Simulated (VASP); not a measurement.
# EuMg (Pm-3m) in VASP: single point with r2SCAN

Aim: the single point of EuMg with r2SCAN.

Everything below comes from runs of VASP 6.6.1. Logs are shortened: lines on timing, memory, paths and dates and some standing lists are left out, and cuts for length are marked.

### 1 The cell of the first run

The structure is cubic, space group Pm-3m (No. 221). The conventional cell has a = 4.041 Å, b = 4.041 Å, c = 4.041 Å, α = 90.00°, β = 90.00°, γ = 90.00°. Within 4.6 Å of Eu (site symmetry m-3m) lie 8 Mg at 3.50 Å and 6 Eu at 4.04 Å. Mg (site symmetry m-3m) has 8 Eu at 3.50 Å and 6 Mg at 4.04 Å within 4.6 Å.

### 2 Single point, r2SCAN, collinear spin, ferromagnetic start

POSCAR reads:

```
EuMg
1.0
    4.0413330000      0.0000000000      0.0000000000
    0.0000000000      4.0413330000      0.0000000000
    0.0000000000      0.0000000000      4.0413330000
Eu Mg
1 1
Direct
    0.5000000000      0.5000000000      0.5000000000
    0.0000000000      0.0000000000      0.0000000000
```

INCAR.step1 reads:

```
SYSTEM = EuMg
PREC = Accurate
ENCUT = 520
ISMEAR = -1
SIGMA = 0.15
LREAL = .False.
LASPH = .True.
NELM = 150
ISPIN = 2
MAGMOM = 7 0
LMAXMIX = 6
NBANDS = 20
GGA = PE
ALGO = Normal
EDIFF = 1E-4
LWAVE = .True.
LCHARG = .False.
```

INCAR.step2 reads:

```
SYSTEM = EuMg
PREC = Accurate
ENCUT = 520
EDIFF = 1E-7
ISMEAR = -1
SIGMA = 0.15
LREAL = .False.
LASPH = .True.
NELM = 150
ALGO = Normal
ISIF = 2
LWAVE = .False.
LCHARG = .False.
ISPIN = 2
MAGMOM = 7 0
LORBIT = 11
LMAXMIX = 6
METAGGA = R2SCAN
LMIXTAU = .True.
NBANDS = 20
ISTART = 1
```

KPOINTS reads:

```
regular mesh
0
Gamma
  6 6 6
  0 0 0
```

Potentials or basis: VASP PAW PBE potentials, release 64 (Eu, Mg).

Command:

```bash
> cat potpaw_PBE.64/Eu/POTCAR potpaw_PBE.64/Mg/POTCAR > POTCAR
> cp INCAR.step1 INCAR
> mpirun -np 1 vasp_std > vasp.out
> cp INCAR.step2 INCAR
> mpirun -np 1 vasp_std > vasp.out
```

OUTCAR:

```text
SYSTEM = EuMg
   PREC = Accurate
   ENCUT = 520
   EDIFF = 1E-7
   ISMEAR = -1
   LREAL = .False.
   LASPH = .True.
   NELM = 150
   ISIF = 2
   ISPIN = 2
   LORBIT = 11
   METAGGA = R2SCAN
   ISTART = 1

 ion  position               nearest neighbor table
   1  0.500  0.500  0.500-   2 3.50   2 3.50   2 3.50   2 3.50   2 3.50   2 3.50   2 3.50   2 3.50

   2  0.000  0.000  0.000-   1 3.50   1 3.50   1 3.50   1 3.50   1 3.50   1 3.50   1 3.50   1 3.50

  LATTYP: Found a simple cubic cell.
 ALAT       =     4.0413330000

  Lattice vectors:

 A1 = (   4.0413330000,   0.0000000000,   0.0000000000)
 A2 = (   0.0000000000,   4.0413330000,   0.0000000000)
 A3 = (   0.0000000000,   0.0000000000,   4.0413330000)

Analysis of symmetry for initial positions (statically):
=====================================================================
 Subroutine PRICEL returns:
 Original cell was already a primitive cell.

 Routine SETGRP: Setting up the symmetry group for a
 simple cubic supercell.

 Subroutine GETGRP returns: Found 48 space group operations
 (whereof 48 operations were pure point group operations)
 out of a pool of 48 trial point group operations.

The static configuration has the point symmetry O_h .

Analysis of symmetry for dynamics (positions and initial velocities):
=====================================================================
 Subroutine PRICEL returns:
 Original cell was already a primitive cell.

 Routine SETGRP: Setting up the symmetry group for a
 simple cubic supercell.

 Subroutine GETGRP returns: Found 48 space group operations
 (whereof 48 operations were pure point group operations)
 out of a pool of 48 trial point group operations.

The dynamic configuration has the point symmetry O_h .

Analysis of structural, dynamic, and magnetic symmetry:
=====================================================================
 Subroutine PRICEL returns:
 Original cell was already a primitive cell.

 Routine SETGRP: Setting up the symmetry group for a
 simple cubic supercell.

 Subroutine GETGRP returns: Found 48 space group operations
 (whereof 48 operations were pure point group operations)
 out of a pool of 48 trial point group operations.

The overall configuration has the point symmetry O_h .

 Subroutine INISYM returns: Found 48 space group operations
 (whereof 48 operations are pure point group operations),
 and found     1 'primitive' translations

----------------------------------------------------------------------------------------

                                     Primitive cell

  volume of cell :      66.0046

  direct lattice vectors                    reciprocal lattice vectors
     4.041333000  0.000000000  0.000000000     0.247443108  0.000000000  0.000000000
     0.000000000  4.041333000  0.000000000     0.000000000  0.247443108  0.000000000
     0.000000000  0.000000000  4.041333000     0.000000000  0.000000000  0.247443108

  length of vectors
     4.041333000  4.041333000  4.041333000     0.247443108  0.247443108  0.247443108

  position of ions in fractional coordinates (direct lattice)
     0.500000000  0.500000000  0.500000000
     0.000000000  0.000000000  0.000000000

  ion indices of the primitive-cell ions
   primitive index   ion index
                 1           1
                 2           2

----------------------------------------------------------------------------------------

 KPOINTS: regular mesh

Automatic generation of k-mesh.
 Grid dimensions read from file:
 generate k-points for:    6    6    6

 Generating k-lattice:

  Cartesian coordinates                     Fractional coordinates (reciprocal lattice)
     0.041240518  0.000000000  0.000000000     0.166666667  0.000000000  0.000000000
     0.000000000  0.041240518  0.000000000     0.000000000  0.166666667  0.000000000
     0.000000000  0.000000000  0.041240518     0.000000000  0.000000000  0.166666667

  Length of vectors
     0.041240518  0.041240518  0.041240518

  Shift w.r.t. Gamma in fractional coordinates (k-lattice)
     0.000000000  0.000000000  0.000000000

 Subroutine IBZKPT returns following result:
 ===========================================

 Found     20 irreducible k-points:

 Following reciprocal coordinates:
            Coordinates               Weight
  0.000000  0.000000  0.000000      1.000000
  0.166667  0.000000  0.000000      6.000000
  0.333333  0.000000  0.000000      6.000000
  0.500000  0.000000  0.000000      3.000000
  0.166667  0.166667  0.000000     12.000000
  0.333333  0.166667  0.000000     24.000000
[... 12 lines left out ...]
  0.500000  0.500000  0.333333      6.000000
  0.500000  0.500000  0.500000      1.000000
   k-points           NKPTS =     20   k-points in BZ     NKDIM =     20   number of bands    NBANDS=     20
   number of dos      NEDOS =    301   number of ions     NIONS =      2
   total plane-waves  NPLWV =  27000
   dimension x,y,z NGX =    30 NGY =   30 NGZ =   30
   dimension x,y,z NGXF=    60 NGYF=   60 NGZF=   60
   ions per type =               1   1
   NGX,Y,Z   is equivalent  to a cutoff of  12.34, 12.34, 12.34 a.u.
   NGXF,Y,Z  is equivalent  to a cutoff of  24.68, 24.68, 24.68 a.u.
 SYSTEM =  EuMg
   PREC   = accura    normal or accurate (medium, high low for compatibility)
   ISTART =      1    job   : 0-new  1-cont  2-samecut
   ICHARG =      0    charge: 1-file 2-atom 10-const
   ISPIN  =      2    spin polarized calculation?
   LNONCOLLINEAR =      F non collinear calculations
   LSORBIT =      F    spin-orbit coupling
   LASPH  =      T    aspherical Exc in radial PAW
   ENCUT  =  520.0 eV  38.22 Ry    6.18 a.u.   7.51  7.51  7.51*2*pi/ulx,y,z
   NELM   =    150;   NELMIN=  2; NELMDL=  0     # of ELM steps
   EDIFF  = 0.1E-06   stopping-criterion for ELM
   LREAL  =      F    real-space projection
   EDIFFG = 0.1E-05   stopping-criterion for IOM
   NSW    =      0    number of steps for IOM
   IBRION =     -1    ionic relax: 0-MD 1-quasi-New 2-CG
   NFREE  =      0    steps in history (QN), initial steepest desc. (CG)
   ISIF   =      2    stress and relaxation
   ISYM   =      2    0-nonsym 1-usesym 2-fastsym
   POTIM  = 0.5000    time-step for ionic-motion
   TEBEG  =    0.0;   TEEND  =   0.0 temperature during run
   PSTRESS=    0.0 pullay stress
   NELECT =      19.0000    total number of electrons
   NUPDOWN=      -1.0000    fix difference up-down
   EMIN   =  10.00;   EMAX   =-10.00  energy-range for DOS
   EFERMI =   0.00;   METHOD = LEGACY
   ISMEAR =    -1;   SIGMA  =   0.15  broadening in eV -4-tet -1-fermi 0-gaus
   EFERMI_NEDOS =   21; number of points for ismear=-14 and -15
   IALGO  =     38    algorithm
   IMIX   =      4    mixing-type and parameters
     AMIX     =   0.40;   BMIX     =  1.00
     AMIX_MAG =   1.60;   BMIX_MAG =  1.00
  volume/ion in A,a.u.               =      33.00       222.71
  Fermi-wavevector in a.u.,A,eV,Ry     =   1.080940  2.042679 15.897459  1.168430
  Thomas-Fermi vector in A             =   2.216943
   LORBIT       =     11    0 simple, 1 ext, 2 COOP (PROOUT), +10 PAW based schemes
   METAGGA = R2SCAN    functional components
   LHFCALC =     F    Hartree Fock is set to
   AEXX    =    0.0000 exact exchange contribution
   IVDW    =     0    specifies the selected vdW correction
   LEPSILON=     F    determine dielectric tensor
   LRPA    =     F    only Hartree local field effects (RPA)
 spin polarized calculation
  energy-cutoff  :      520.00
  volume of cell :       66.00
 maximum number of plane-waves:      1800
   NGX = 15   NGY = 15   NGZ = 15

 number of electron      18.9999999 magnetization       7.3161610

 Free energy of the ion-electron system (eV)
  ---------------------------------------------------
  ext. energy  EPLUGINS =         0.00000000
  ---------------------------------------------------
  free energy    TOTEN  =       -44.10167922 eV

  energy without entropy =      -43.87348766  energy(sigma->0) =      -43.98758344

 E-fermi :   2.0340     XC(G=0):  -9.1836

 val. band max:        2.0311028899   @ k =   0.3333   0.3333   0.0000
 cond. band min:       2.0393391101   @ k =   0.1667   0.1667   0.0000
 fundamental gap:      0.0082362202
 Fermi energy:         2.0339730483

 spin component 1

 k-point     1 :       0.0000    0.0000    0.0000
  band No.  band energies     occupation
      1     -41.0245      1.00000
      2     -19.0838      1.00000
      3     -19.0838      1.00000
      4     -19.0838      1.00000
      5      -3.5337      1.00000
      6       1.3868      0.98680
[... 12 lines left out ...]
     19       6.3726      0.00000
     20       6.3726      0.00000
[... 415 lines left out ...]
 k-point    20 :       0.5000    0.5000    0.5000
  band No.  band energies     occupation
      1     -41.0035      1.00000
      2     -19.2163      1.00000
      3     -19.2163      1.00000
      4     -19.2163      1.00000
      5       0.8466      0.99964
      6       0.8466      0.99964
[... 12 lines left out ...]
     19       7.5628      0.00000
     20       7.5628      0.00000
 Fermi energy:         2.0339730483

 spin component 2

 k-point     1 :       0.0000    0.0000    0.0000
  band No.  band energies     occupation
      1     -37.3459      1.00000
      2     -16.4820      1.00000
      3     -16.4820      1.00000
      4     -16.4820      1.00000
      5      -2.9835      1.00000
      6       3.1215      0.00071
[... 12 lines left out ...]
     19       8.4735      0.00000
     20       8.4735      0.00000
[... 415 lines left out ...]
 k-point    20 :       0.5000    0.5000    0.5000
  band No.  band energies     occupation
      1     -37.3168      1.00000
      2     -16.6487      1.00000
      3     -16.6487      1.00000
      4     -16.6487      1.00000
      5       1.4291      0.98258
      6       1.4291      0.98258
[... 12 lines left out ...]
     19       9.1471      0.00000
     20       9.1471      0.00000

------------------------ aborting loop because EDIFF is reached ----------------------------------------

  FORCE on cell =-STRESS in cart. coord.  units (eV):
  Direction    XX          YY          ZZ          XY          YZ          ZX
  --------------------------------------------------------------------------------------
  -------------------------------------------------------------------------------------
  Total       -0.1702660     -0.1702660     -0.1702660     -0.0000000     -0.0000000      0.0000000
  in kB       -4.1329921     -4.1329921     -4.1329921     -0.0000000     -0.0000000      0.0000000
  external PRESSURE =      -4.1329921 kB  Pullay stress =       0.0000000 kB

 VOLUME and BASIS-vectors are now :
 -----------------------------------------------------------------------------
  energy-cutoff  :      520.00
  volume of cell :       66.00
      direct lattice vectors                 reciprocal lattice vectors
     4.041333000  0.000000000  0.000000000     0.247443108  0.000000000  0.000000000
     0.000000000  4.041333000  0.000000000     0.000000000  0.247443108  0.000000000
     0.000000000  0.000000000  4.041333000     0.000000000  0.000000000  0.247443108

 POSITION                                       TOTAL-FORCE (eV/Angst)
 -----------------------------------------------------------------------------------
      2.02067      2.02067      2.02067         0.000000      0.000000      0.000000
      0.00000      0.00000      0.00000         0.000000      0.000000      0.000000
 -----------------------------------------------------------------------------------
    total drift:                                0.000000      0.000000      0.000000

  FREE ENERGIE OF THE ION-ELECTRON SYSTEM (eV)
  ---------------------------------------------------
  free  energy   TOTEN  =       -44.1016792165 eV

  energy  without entropy=      -43.8734876606  energy(sigma->0) =      -43.98758344

 total charge

# of ion       s       p       d       f       tot
--------------------------------------------------
    1        2.068   5.769   0.302   6.625  14.765
    2        0.230   0.110   0.005   0.000   0.345
--------------------------------------------------
tot          2.298   5.879   0.308   6.625  15.110

 magnetization (x)

# of ion       s       p       d       f       tot
--------------------------------------------------
    1       -0.013  -0.173   0.115   6.620   6.549
    2       -0.015   0.013   0.002   0.000   0.001
--------------------------------------------------
tot         -0.027  -0.160   0.117   6.620   6.550
```

It took 4.7 min on 1 thread of Intel Xeon Platinum 8124M at 3.00GHz (Skylake/Cascade Lake), shared host; peak memory 0.23 GiB.

What came out:

```
Free energy                                           : -44.1017 eV
Pressure                                              : -0.4 GPa
Net moment                                            : 7.32 μB per cell
Site moments                                          : Eu +6.55; Mg +0.00 μB
Valence electrons inside the program's atomic spheres : Eu 14.77; Mg 0.34
```

Levels at points of the mesh, in eV from the Fermi level:
Spin up:
```
           k point  band 10  band 11  band 12  band 13  band 14  band 15  band 16  band 17
(0.00, 0.00, 0.00)    -0.59    -0.59    -0.59     0.05     0.05     4.05     4.05     4.05
(0.50, 0.00, 0.00)    -0.61    -0.61    -0.54    -0.54     0.91     1.75     1.75     4.38
(0.50, 0.50, 0.00)    -0.65    -0.57    -0.52    -0.25     0.02     0.02     2.48     2.48
(0.50, 0.50, 0.50)    -0.65    -0.65    -0.53    -0.53    -0.53     1.57     3.39     3.39
```
Spin down:
| k point | band 4 | band 5 | band 6 | band 7 | band 8 | band 9 |
| --- | --- | --- | --- | --- | --- | --- |
| (0.00, 0.00, 0.00) | -18.52 | -5.02 | 1.09 | 1.09 | 4.22 | 4.22 |
| (0.50, 0.00, 0.00) | -18.49 | -2.48 | -2.12 | 2.13 | 2.60 | 2.60 |
| (0.50, 0.50, 0.00) | -18.47 | -2.23 | 0.43 | 0.43 | 0.87 | 3.57 |
| (0.50, 0.50, 0.50) | -18.68 | -0.60 | -0.60 | -0.60 | 1.09 | 4.33 |

Caveat: the PAW data sets were made with another functional, which shifts forces and pressure a little; spin-orbit coupling is left out, which moves the levels of the heavy elements; semilocal functionals describe open f shells poorly, which spoils levels, moments and volumes. The state reached can hang on the start; a lower one may exist.
